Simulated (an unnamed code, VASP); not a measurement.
# Ag3SI in two plane-wave programs, part 2 of 2

Aim: how closely do two programs agree when they are given the same cell, functional and k mesh?

VASP 6.6.1 and the unnamed code.

So far. Step 2 (unnamed code: electric field gradients, LDA): The run ends at a pressure of -3.21 GPa.

## (3) VASP: electric field gradients, LDA

Level of this step: LDA; plane waves and PAW (I, Ag_pv, S) (VASP).

The same cell, functional (in two slightly different forms), mesh and smearing now go to VASP, with its own data sets and cutoff.

Lines of VASP's logs that name or quote its potential files are left out.

INCAR reads:

```
SYSTEM = Ag3SI
PREC = Accurate
ENCUT = 420
EDIFF = 1E-07
NELM = 100
ISMEAR = -1
SIGMA = 0.05
LREAL = .FALSE.
ALGO = Normal
GGA = CA
NBANDS = 39
LORBIT = 11
LWAVE = .FALSE.
LCHARG = .FALSE.
KPAR = 2
LEFG = .TRUE.
ICORELEVEL = 1
LASPH = .TRUE.
```

POSCAR reads:

```
Ag3SI
1.0
    4.8900000000      0.0000000000      0.0000000000
    0.0000000000      4.8900000000      0.0000000000
    0.0000000000      0.0000000000      4.8900000000
I Ag S
1 3 1
Direct
    0.0000000000      0.0000000000      0.0000000000
    0.5000000000      0.5000000000      0.0000000000
    0.0000000000      0.5000000000      0.5000000000
    0.5000000000      0.0000000000      0.5000000000
    0.5000000000      0.5000000000      0.5000000000
```

KPOINTS reads:

```
Automatic mesh
0
Gamma
6 6 6
0 0 0
```

PAW data sets: I, Ag_pv and S (PBE family, release 64).

Run with:

```bash
mpirun -np 2 vasp_std
```

Numbers of over 12 decimals in the logs are rounded to 6 here.

The log of the run:

```text
[banner, memory and clock lines left out]
running    2 mpi-ranks, on    1 nodes
 distrk:  each k-point on    1 cores,    2 groups
 distr:  one band on    1 cores,    1 groups

 POSCAR found type information on POSCAR I AgS
 POSCAR found :  3 types and       5 ions
|                                                                             |
|               ----> ADVICE to this user running VASP <----                  |
|                                                                             |
|     You enforced a specific xc type in the INCAR file but a different       |
|     [... a line on the potential file left out ...]
|     I HOPE YOU KNOW WHAT YOU ARE DOING!                                     |
|                                                                             |

 LDA part: xc-table for (Slater(with rela. corr.)+CA(PZ))
 , standard interpolation
 POSCAR, INCAR and KPOINTS ok, starting setup
 FFT: planning ... GRIDC
 FFT: planning ... GRID_SOFT
 FFT: planning ... GRID
 WAVECAR not read
 entering main loop
       N       E                     dE             d eps       ncg     rms          rms(c)
DAV:   1     0.542699064184E+03    0.54270E+03   -0.35871E+04  2000   0.135E+03
DAV:   2     0.746459463046E+01   -0.53523E+03   -0.50684E+03  1842   0.407E+02
DAV:   3    -0.181250305201E+02   -0.25590E+02   -0.24848E+02  1882   0.818E+01
DAV:   4    -0.188740670638E+02   -0.74904E+00   -0.74811E+00  1688   0.131E+01
DAV:   5    -0.189009472946E+02   -0.26880E-01   -0.26877E-01  2068   0.240E+00    0.117E+01
DAV:   6    -0.178261902378E+02    0.10748E+01   -0.51803E+00  1687   0.176E+01    0.918E+00
DAV:   7    -0.178312812040E+02   -0.50910E-02   -0.52444E-01  1694   0.422E+00    0.480E+00
DAV:   8    -0.178196164657E+02    0.11665E-01   -0.20890E-02  1756   0.111E+00    0.119E+00
DAV:   9    -0.178187600662E+02    0.85640E-03   -0.20469E-03  1749   0.328E-01    0.137E-01
DAV:  10    -0.178187827934E+02   -0.22727E-04   -0.43973E-04  1849   0.103E-01    0.620E-02
DAV:  11    -0.178187782497E+02    0.45437E-05   -0.66423E-05  1779   0.590E-02    0.140E-02
DAV:  12    -0.178187779790E+02    0.27072E-06   -0.66996E-06  1784   0.198E-02    0.577E-03
DAV:  13    -0.178187780124E+02   -0.33457E-07   -0.26581E-07  1464   0.250E-03
ion   1
     0.0000000    -0.0000000    -0.0000000     0.0000000     0.0000000     0.0000000
     0.0000584    -0.0000000    -0.0000000     0.0000000     0.0000000     0.0000000
     0.0000804    -0.0000000    -0.0000000     0.0000000     0.0000000     0.0000000
     0.0001108    -0.0000000    -0.0000000     0.0000000     0.0000000     0.0000000
     0.0001525    -0.0000000    -0.0000000     0.0000000     0.0000000     0.0000000

     0.0000000    -0.0000000    -0.0000000     0.0000000     0.0000000     0.0000000
     0.0000584    -0.0000000    -0.0000000     0.0000000     0.0000000     0.0000000
     0.0000804    -0.0000000    -0.0000000     0.0000000     0.0000000     0.0000000
     0.0001108    -0.0000000    -0.0000000     0.0000000     0.0000000     0.0000000
     0.0001525    -0.0000000    -0.0000000     0.0000000     0.0000000     0.0000000

ion   2
     0.0000000     0.0000000    -0.0000000    -1.1170978     0.0000000     0.0000000
     0.0000553     0.0000000    -0.0000000    -1.1170979     0.0000000     0.0000000
     0.0000762     0.0000000    -0.0000000    -1.1170979     0.0000000     0.0000000
     0.0001049     0.0000000    -0.0000000    -1.1170980     0.0000000     0.0000000
     0.0001445     0.0000000    -0.0000000    -1.1170982     0.0000000     0.0000000

     0.0000000     0.0000000    -0.0000000   109.1416237     0.0000000     0.0000000
     0.0000553     0.0000000    -0.0000000   109.1105744     0.0000000     0.0000000
     0.0000762     0.0000000    -0.0000000   109.0931229     0.0000000     0.0000000
     0.0001049     0.0000000    -0.0000000   109.0647835     0.0000000     0.0000000
     0.0001445     0.0000000    -0.0000000   109.0189445     0.0000000     0.0000000

ion   3
     0.0000000    -0.0000000     0.0000000     0.5585489     0.0000000    -0.9674351
     0.0000553    -0.0000000     0.0000000     0.5585489     0.0000000    -0.9674351
     0.0000762    -0.0000000     0.0000000     0.5585490     0.0000000    -0.9674352
     0.0001049    -0.0000000     0.0000000     0.5585490     0.0000000    -0.9674352
     0.0001445    -0.0000000     0.0000000     0.5585491     0.0000000    -0.9674354

     0.0000000    -0.0000000     0.0000000   -54.5708118     0.0000000    94.5194187
     0.0000553    -0.0000000     0.0000000   -54.5552872     0.0000000    94.4925292
     0.0000762    -0.0000000     0.0000000   -54.5465615     0.0000000    94.4774158
     0.0001049    -0.0000000     0.0000000   -54.5323917     0.0000000    94.4528731
     0.0001445    -0.0000000     0.0000000   -54.5094722     0.0000000    94.4131754

ion   4
     0.0000000    -0.0000000    -0.0000000     0.5585489     0.0000000     0.9674351
     0.0000553    -0.0000000    -0.0000000     0.5585489     0.0000000     0.9674351
     0.0000762    -0.0000000    -0.0000000     0.5585490     0.0000000     0.9674352
     0.0001049    -0.0000000    -0.0000000     0.5585490     0.0000000     0.9674352
     0.0001445    -0.0000000    -0.0000000     0.5585491     0.0000000     0.9674354

     0.0000000    -0.0000000    -0.0000000   -54.5708118     0.0000000   -94.5194187
     0.0000553    -0.0000000    -0.0000000   -54.5552872     0.0000000   -94.4925292
     0.0000762    -0.0000000    -0.0000000   -54.5465615     0.0000000   -94.4774158
     0.0001049    -0.0000000    -0.0000000   -54.5323917     0.0000000   -94.4528731
     0.0001445    -0.0000000    -0.0000000   -54.5094722     0.0000000   -94.4131754

ion   5
     0.0000000     0.0000000     0.0000000     0.0000000    -0.0000000    -0.0000000
     0.0000369     0.0000000     0.0000000     0.0000000    -0.0000000    -0.0000000
     0.0000508     0.0000000     0.0000000     0.0000000    -0.0000000    -0.0000000
     0.0000700     0.0000000     0.0000000     0.0000000    -0.0000000    -0.0000000
     0.0000964     0.0000000     0.0000000     0.0000000    -0.0000000    -0.0000000

     0.0000000     0.0000000     0.0000000     0.0000000    -0.0000000    -0.0000000
     0.0000369     0.0000000     0.0000000     0.0000000    -0.0000000    -0.0000000
     0.0000508     0.0000000     0.0000000     0.0000000    -0.0000000    -0.0000000
     0.0000700     0.0000000     0.0000000     0.0000000    -0.0000000    -0.0000000
     0.0000964     0.0000000     0.0000000     0.0000000    -0.0000000    -0.0000000

   1 F= -.17818778E+02 E0= -.17818760E+02  d E =-.358282E-04
```

Parts of OUTCAR (step 3):

```text
ion  position               nearest neighbor table
   1  0.000  0.000  0.000-
   2  0.500  0.500  0.000-   5 2.44   5 2.44
   3  0.000  0.500  0.500-   5 2.44   5 2.44
   4  0.500  0.000  0.500-   5 2.44   5 2.44
   5  0.500  0.500  0.500-   2 2.44   3 2.44   4 2.44   2 2.44   4 2.44   3 2.44

  LATTYP: Found a simple cubic cell.
 ALAT       =     4.8900000000

 Subroutine GETGRP returns: Found 48 space group operations
 (whereof 48 operations were pure point group operations)

The static configuration has the point symmetry O_h .

 Found     20 irreducible k-points:

   k-points           NKPTS =     20   k-points in BZ     NKDIM =     20   number of bands    NBANDS=     39

   dimension x,y,z NGX =    36 NGY =   36 NGZ =   36
   dimension x,y,z NGXF=    72 NGYF=   72 NGZF=   72

   ENCUT  =  420.0 eV  30.87 Ry    5.56 a.u.   8.17  8.17  8.17*2*pi/ulx,y,z

   NELECT =      64.0000    total number of electrons

 k-points in reciprocal lattice and weights: Automatic mesh
   0.00000000  0.00000000  0.00000000       0.005
   0.16666667  0.00000000  0.00000000       0.028
   0.33333333  0.00000000  0.00000000       0.028
   0.50000000  0.00000000  0.00000000       0.014
   0.16666667  0.16666667  0.00000000       0.056
   0.33333333  0.16666667  0.00000000       0.111
   0.50000000  0.16666667  0.00000000       0.056
   0.33333333  0.33333333  0.00000000       0.056
   0.50000000  0.33333333  0.00000000       0.056
[...]
0.50000000  0.50000000  0.33333333       0.028
   0.50000000  0.50000000  0.50000000       0.005

 the core state eigenenergies are
   1-  1s -32964.8196  2s  -5083.0045  2p  -4560.4229  3s  -1016.7030  3p   -847.4481
       3d   -594.1853  4s   -169.0329  4p   -116.0199  4d    -38.7889
   2-  1s -25316.2525  2s  -3719.8313  2p  -3335.3473  3s   -674.6305  3p   -548.3979
       3d   -349.4876  4s    -85.7540
   3-  1s -25316.2525  2s  -3719.8313  2p  -3335.3473  3s   -674.6305  3p   -548.3979
       3d   -349.4876  4s    -85.7540
   4-  1s -25316.2525  2s  -3719.8313  2p  -3335.3473  3s   -674.6305  3p   -548.3979
       3d   -349.4876  4s    -85.7540
   5-  1s  -2394.4244  2s   -200.4702  2p   -145.2432

 E-fermi :   5.7738

 k-point     1 :       0.0000    0.0000    0.0000
  band No.  band energies     occupation
    ...
     28       2.4817      2.00000
     29       2.5409      2.00000
     30       3.7608      2.00000
     31       3.7608      2.00000
     32       3.7608      2.00000
     33       6.0398      0.00974
     34       7.3047      0.00000
     35       7.3047      0.00000
     36      12.8962      0.00000
     37      12.8962      0.00000
    ...

 k-point     2 :       0.1667    0.0000    0.0000
  band No.  band energies     occupation
    ...
     28       2.6813      2.00000
     29       2.6813      2.00000
     30       3.7149      2.00000
     31       3.8936      2.00000
     32       3.8936      2.00000
     33       6.7451      0.00000
     34       7.3964      0.00000
     35       7.8105      0.00000
     36      11.6411      0.00000
     37      11.9942      0.00000
    ...

 k-point     3 :       0.3333    0.0000    0.0000
  band No.  band energies     occupation
    ...
     28       3.0878      2.00000
     29       3.0878      2.00000
     30       3.6863      2.00000
     31       4.1175      2.00000
     32       4.1175      2.00000
     33       7.6498      0.00000
     34       7.9801      0.00000
     35       9.0950      0.00000
     36      10.2980      0.00000
     37      11.1066      0.00000
    ...

  Total       -2.7469383     -2.7469383     -2.7469383      0.0000000     -0.0000000     -0.0000000
  in kB      -37.6385525    -37.6385525    -37.6385525      0.0000000     -0.0000000     -0.0000000
  external PRESSURE =     -37.6385525 kB  Pullay stress =       0.0000000 kB

  energy-cutoff  :      420.00
  volume of cell :      116.93
      direct lattice vectors                 reciprocal lattice vectors
     4.890000000  0.000000000  0.000000000     0.204498978  0.000000000  0.000000000
     0.000000000  4.890000000  0.000000000     0.000000000  0.204498978  0.000000000
     0.000000000  0.000000000  4.890000000     0.000000000  0.000000000  0.204498978

 POSITION                                       TOTAL-FORCE (eV/Angst)
 -----------------------------------------------------------------------------------
      0.00000      0.00000      0.00000         0.000000      0.000000      0.000000
      2.44500      2.44500      0.00000         0.000000      0.000000      0.000000
      0.00000      2.44500      2.44500         0.000000      0.000000      0.000000
      2.44500      0.00000      2.44500         0.000000      0.000000      0.000000
      2.44500      2.44500      2.44500         0.000000      0.000000      0.000000
 -----------------------------------------------------------------------------------
    total drift:                                0.000000      0.000000      0.000000

  FREE ENERGIE OF THE ION-ELECTRON SYSTEM (eV)
  ---------------------------------------------------
  free  energy   TOTEN  =       -17.8187780124 eV

  energy  without entropy=      -17.8187421843  energy(sigma->0) =      -17.81876010

 Electric field gradients after diagonalization (V/A^2)
 (convention: |V_zz| > |V_xx| > |V_yy|)
----------------------------------------------------------------------
 ion       V_xx      V_yy      V_zz     asymmetry (V_yy - V_xx)/ V_zz
----------------------------------------------------------------------
   1       0.000     0.000    -0.000       0.006
   2      69.047    69.047  -138.095       0.000
   3      69.047    69.047  -138.095       0.000
   4      69.047    69.047  -138.095       0.000
   5       0.000     0.000     0.000      -0.235
----------------------------------------------------------------------

 total charge
# of ion       s       p       d       tot
------------------------------------------
    1        1.528   2.695   0.016   4.238
    2        0.207   6.028   8.819  15.055
    3        0.207   6.028   8.819  15.055
    4        0.207   6.028   8.819  15.055
    5        1.300   2.353   0.000   3.653
--------------------------------------------------
tot          3.449  23.133  26.474  53.055

[... 3 further parts left out ...]
```

These are scalar-relativistic Kohn-Sham levels of the ground state, with no core hole, so they are not binding energies.

## (4) Side by side

Known differences besides the PAW data sets themselves: the two LDA forms differ slightly; the unnamed code adds the response of the frozen cores to the gradients, VASP leaves it out; the data sets hold 80 valence electrons in the unnamed code (default PAW (the set named soft_2) files) and 64 in VASP. Total energies have different zeros and are not compared.

The two programs side by side:

```
              quantity  unnamed   VASP  difference
        pressure (GPa)   -3.21   -3.76       +0.55
gap on the k mesh (eV)   0.607   0.624      -0.016
     Vzz at Ag2 (V/Å²)  -106.5  -138.1       +31.6
     Vzz at Ag3 (V/Å²)  -106.5  -138.1       +31.6
     Vzz at Ag4 (V/Å²)  -106.5  -138.1       +31.6
```

## (5) What moves the difference

The difference is large enough to ask for its cause, so further runs change the set-up of one program at a time, as the table lists.

| run | difference in Vzz at Ag2 (V/Å²) |
| --- | --- |
| as above | 32 |
| cores kept as stored, as VASP does, whose cores stay as stored | 32 |
| unnamed code's larger PAW set (cutoff 680 eV) | 21 |

Wall times of the further runs, in the table's order: the unnamed code 2 s and the unnamed code 6 s, on 2 threads of Intel Xeon Platinum 8488C (Sapphire Rapids), shared host.

## (6) Summary of results

```yaml
difference_in_vzz_at_ag2_electric_field_gradients_lda: 32 V/Å²
difference_in_pressure_electric_field_gradients_lda: 0.55 GPa
```

**Reading.** The difference in pressure is 0.55 GPa (electric field gradients, LDA), within the 1 GPa picked in this series as the mark of a large difference. For electric field gradients, LDA: the unnamed code's larger PAW set (cutoff 680 eV) cuts the difference in Vzz at Ag2 from 32 to 21 V/Å²; whether that points to the cause isn't shown, since only the unnamed code's side was varied. 2 further runs on this material are not shown. Differences of this kind measure data sets and numerical settings, not the functional's error against experiment.

[Lines on the potential files, build, host, timing and source positions are cut from VASP's logs without a mark.]

[Logs are printed without paths, hosts, clocks, repeated set-up lines and the standing remarks that a program may print on its own settings, such as how far it seeks lower states.]

[Hosts, paths, dates, database ids (printed as entryN), source tags and the programs' standing remarks are cut or masked in the printed files.]
